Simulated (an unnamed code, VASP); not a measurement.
# InS: VASP beside the unnamed code, part 2 of 2

Wanted: the spread between two codes on one cell, functional and k mesh. Of the first pair: The structure shown is the start of the unnamed-code relaxation below; VASP solves that cell, so the two are compared at the walk's first step.

VASP 6.6.1 and the unnamed code.

So far: The starting structure; the unnamed code: relaxation, revPBE; VASP: single point, revPBE, start cell, pair 1.

## Step 3: VASP: single point, revPBE, start cell, pair 1 (continued)

Level of this step: revPBE; plane waves and PAW (In_d, S) (VASP).

Numbers of over 12 decimals in the logs are rounded to 6 here.

OUTCAR, selected parts (step 3):

```text
ion  position               nearest neighbor table
   1  0.000  0.000  0.348-   2 2.39   2 2.39   2 2.39
   2  0.667  0.000  0.314-   1 2.39   1 2.39   1 2.39

  LATTYP: Found a hexagonal cell.
 ALAT       =     3.8413166582
 C/A-ratio  =     6.6556194854

 Subroutine GETGRP returns: Found  6 space group operations
 (whereof  6 operations were pure point group operations)

The static configuration has the point symmetry C_3v.

 Found     16 irreducible k-points:

   k-points           NKPTS =     16   k-points in BZ     NKDIM =     16   number of bands    NBANDS=     15

   dimension x,y,z NGX =    48 NGY =   28 NGZ =  168
   dimension x,y,z NGXF=    96 NGYF=   56 NGZF=  336

   ENCUT  =  400.0 eV  29.40 Ry    5.42 a.u.  10.85  6.26 41.69*2*pi/ulx,y,z

   NELECT =      19.0000    total number of electrons

 k-points in reciprocal lattice and weights: Automatic mesh
   0.00000000  0.00000000  0.00000000       0.008
   0.09090909  0.00000000  0.00000000       0.050
   0.18181818 -0.00000000  0.00000000       0.050
   0.27272727 -0.00000000  0.00000000       0.050
   0.36363636  0.00000000  0.00000000       0.050
   0.45454545 -0.00000000  0.00000000       0.050
   0.00000000  0.09090909  0.00000000       0.050
   0.36363636  0.09090909  0.00000000       0.099
   0.45454545  0.09090909  0.00000000       0.099
[...]
0.00000000  0.27272727  0.00000000       0.050
  -0.09090909  0.27272727  0.00000000       0.050

 dipolmoment           0.000000      0.000000     -0.020912 electrons x Angstroem

 average (electrostatic) potential at core
       1-104.5819       2 -95.1088

 E-fermi :  -2.5380

 k-point     1 :       0.0000    0.0000    0.0000
  band No.  band energies     occupation
    ...
      6     -16.8877      2.00000
      7      -7.7876      2.00000
      8      -5.4280      2.00000
      9      -5.4280      2.00000
     10      -3.2215      2.00000
     11      -0.9062      0.00000
     12       1.1800      0.00000
     13       1.2835      0.00000
     14       1.7783      0.00000
     15       1.8167      0.00000

 k-point     2 :       0.0909    0.0000    0.0000
  band No.  band energies     occupation
    ...
      6     -16.7985      2.00000
      7      -7.7761      2.00000
      8      -5.9002      2.00000
      9      -5.5406      2.00000
     10      -2.9867      1.99975
     11      -0.6200      0.00000
     12       1.2668      0.00000
     13       1.3390      0.00000
     14       1.5830      0.00000
     15       1.8880      0.00000

 k-point     3 :       0.1818   -0.0000    0.0000
  band No.  band energies     occupation
    ...
      6     -16.5475      2.00000
      7      -7.9249      2.00000
      8      -6.6133      2.00000
      9      -5.8218      2.00000
     10      -2.6810      1.89162
     11      -0.1988      0.00000
     12       1.1367      0.00000
     13       1.6163      0.00000
     14       1.7985      0.00000
     15       2.2050      0.00000

  Total        5.7341212      5.7341186      1.9987425      0.0000000      0.0000000     -0.0000000
  in kB       28.1201776     28.1201647      9.8018496      0.0000000      0.0000000     -0.0000000
  external PRESSURE =      22.0140640 kB  Pullay stress =       0.0000000 kB

  energy-cutoff  :      400.00
  volume of cell :      326.71
      direct lattice vectors                 reciprocal lattice vectors
     6.653356000  0.000000000  0.000000000     0.150300089 -0.260327450  0.000000000
     3.326678000  1.920658000  0.000000000     0.000000000  0.520654901  0.000000000
     0.000000000  0.000000000 25.566342000     0.000000000  0.000000000  0.039113926

 POSITION                                       TOTAL-FORCE (eV/Angst)
 -----------------------------------------------------------------------------------
      0.00000      0.00000      8.90716         0.000000      0.000000      2.290821
      4.43557      0.00000      8.02399        -0.000000      0.000000     -2.290821
 -----------------------------------------------------------------------------------
    total drift:                               -0.000149     -0.000003     -0.000572

  FREE ENERGIE OF THE ION-ELECTRON SYSTEM (eV)
  ---------------------------------------------------
  free  energy   TOTEN  =        -5.6885996878 eV

  energy  without entropy=       -5.6441385867  energy(sigma->0) =       -5.66636914

 vacuum level on the upper side and lower side of the slab         1.453         1.749

 total charge
# of ion       s       p       d       tot
------------------------------------------
    1        0.908   0.675   9.921  11.504
    2        1.354   2.444   0.000   3.798
--------------------------------------------------
tot          2.262   3.119   9.921  15.302

[... 3 further parts left out ...]
```

## Step 4: Differences

Known differences besides the potentials themselves: the unnamed code cuts the interaction across the vacuum, VASP repeats the sheet with a dipole correction (LDIPOL); the cutoff is 420 eV in the unnamed code and 400 eV in VASP; the unnamed code makes its cores anew for this functional, VASP keeps those of its PBE data sets. Total energies have different zeros and are not compared.

Forces (eV/Å; atoms numbered as in POSCAR):

```csv
atom,"unnamed code x, y, z","VASP x, y, z"
In1,"0.000, 0.000, 2.286","0.000, 0.000, 2.291"
S2,"0.000, 0.000, -2.286","0.000, 0.000, -2.291"
```

The forces differ by 2.7 meV/Å r.m.s., which is 0.2 % of the r.m.s. force of 1.323 eV/Å (both taken over all components). Where the cell holds vacuum, a pressure given here is an average over it and none of the material.

## Step 5: unnamed code: relaxation, revPBE

This run makes the geometry at which the two programs are then compared.

The structure compared here is the end of the unnamed-code relaxation.

This is the run of step 2 again, met here at its other cell.

## Step 6: VASP: single point, revPBE, relaxed cell, pair 2

The same cell, functional, mesh and smearing now go to VASP, with its own data sets.

File INCAR:

```
SYSTEM = InS
PREC = Accurate
ENCUT = 400
EDIFF = 1E-06
NELM = 120
ISMEAR = -1
SIGMA = 0.05
LREAL = .FALSE.
ALGO = Normal
GGA = RE
NBANDS = 15
LORBIT = 11
LWAVE = .FALSE.
LCHARG = .FALSE.
ISIF = 2
LDIPOL = .TRUE.
IDIPOL = 3
DIPOL = 0.5 0.5 0.331
LVHAR = .TRUE.
LASPH = .TRUE.
GGA_COMPAT = .FALSE.
NELMDL = -8
```

File POSCAR:

```
InS
1.0
    7.2464139818     -0.0000000094      0.0000000000
    3.6232069936      2.0918595268      0.0000000000
    0.0000000000      0.0000000000     25.5663415465
In S
1 1
Direct
    0.0000000000      0.0000000000      0.3510702678
    0.6666666667      0.0000000000      0.3111734862
```

File KPOINTS:

```
Automatic mesh
0
Gamma
11 11 1
0 0 0
```

PAW data sets: In_d and S (PBE family, release 64).

Command:

```console
$ mpirun -np 1 vasp_std
```

The program printed:

```text
[banner, memory and clock lines left out]
running    1 mpi-ranks, on    1 nodes
[...]
[... a notice as in an earlier step ...]

 LDA part: xc-table for (Slater+PW92), standard interpolation
 POSCAR, INCAR and KPOINTS ok, starting setup
[...]
entering main loop
       N       E                     dE             d eps       ncg     rms          rms(c)
DAV:   1     0.105645403220E+03    0.10565E+03   -0.60483E+03   584   0.684E+02
DAV:   2     0.643238466206E+01   -0.99213E+02   -0.98083E+02   585   0.211E+02
DAV:   3    -0.647219565592E+01   -0.12905E+02   -0.12789E+02   618   0.749E+01
DAV:   4    -0.685032215260E+01   -0.37813E+00   -0.37489E+00   698   0.172E+01
[...]
DAV:  24    -0.626239546804E+01   -0.39759E-05   -0.16187E-07   429   0.961E-04    0.467E-04
DAV:  25    -0.626239697121E+01   -0.15032E-05   -0.32461E-08   492   0.822E-04    0.337E-04
DAV:  26    -0.626239789175E+01   -0.92054E-06   -0.27274E-08   415   0.515E-04
   1 F= -.62623979E+01 E0= -.62368348E+01  d E =-.511261E-01
```

OUTCAR, selected parts (step 6):

```text
  Total       -0.0125572     -0.0125572     -0.0293813      0.0000000      0.0000000     -0.0000000
  in kB       -0.0519134     -0.0519134     -0.1214666      0.0000000      0.0000000     -0.0000000
  external PRESSURE =      -0.0750978 kB  Pullay stress =       0.0000000 kB

 POSITION                                       TOTAL-FORCE (eV/Angst)
 -----------------------------------------------------------------------------------
      0.00000      0.00000      8.97558        -0.000000     -0.000000     -0.008006
      4.83094     -0.00000      7.95557         0.000000      0.000000      0.008006
 -----------------------------------------------------------------------------------
    total drift:                               -0.000006      0.000001      0.000434

  FREE ENERGIE OF THE ION-ELECTRON SYSTEM (eV)
  ---------------------------------------------------
  free  energy   TOTEN  =        -6.2623978917 eV

  energy  without entropy=       -6.2112717486  energy(sigma->0) =       -6.23683482

[... 1 part as in an earlier step ...]

[... 2 further parts left out ...]
[key lines of the parts left out:]
E-fermi :  -3.1895
```

## Step 7: Side by side

The largest component of a force difference here is 5 meV/Å. Where the cell holds vacuum, a pressure given here is an average over it and none of the material.

## Step 8: What came out

| Quantity | Value |
| --- | --- |
| r.m.s. force difference (single point, revPBE, start cell, pair 1) | 0.20 % of the r.m.s. force |
| r.m.s. force difference (single point, revPBE, relaxed cell, pair 2) | 2.8 meV/Å |

In words: The r.m.s. force difference is 2.8 meV/Å (single point, revPBE, relaxed cell, pair 2), within the 12 meV/Å picked in this series as the mark of a large difference. How closely two codes agree says nothing of how well the functional describes the real material.

[Lines on the potential files, build, host, timing and source positions are cut from VASP's logs without a mark.]

[Logs are printed without paths, hosts, clocks, repeated set-up lines and the standing remarks that a program may print on its own settings, such as how far it seeks lower states.]

[Hosts, paths, dates, database ids (printed as entryN), source tags and the programs' standing remarks are cut or masked in the printed files.]

[VASP runs that did not converge can be left out without a line of their own.]
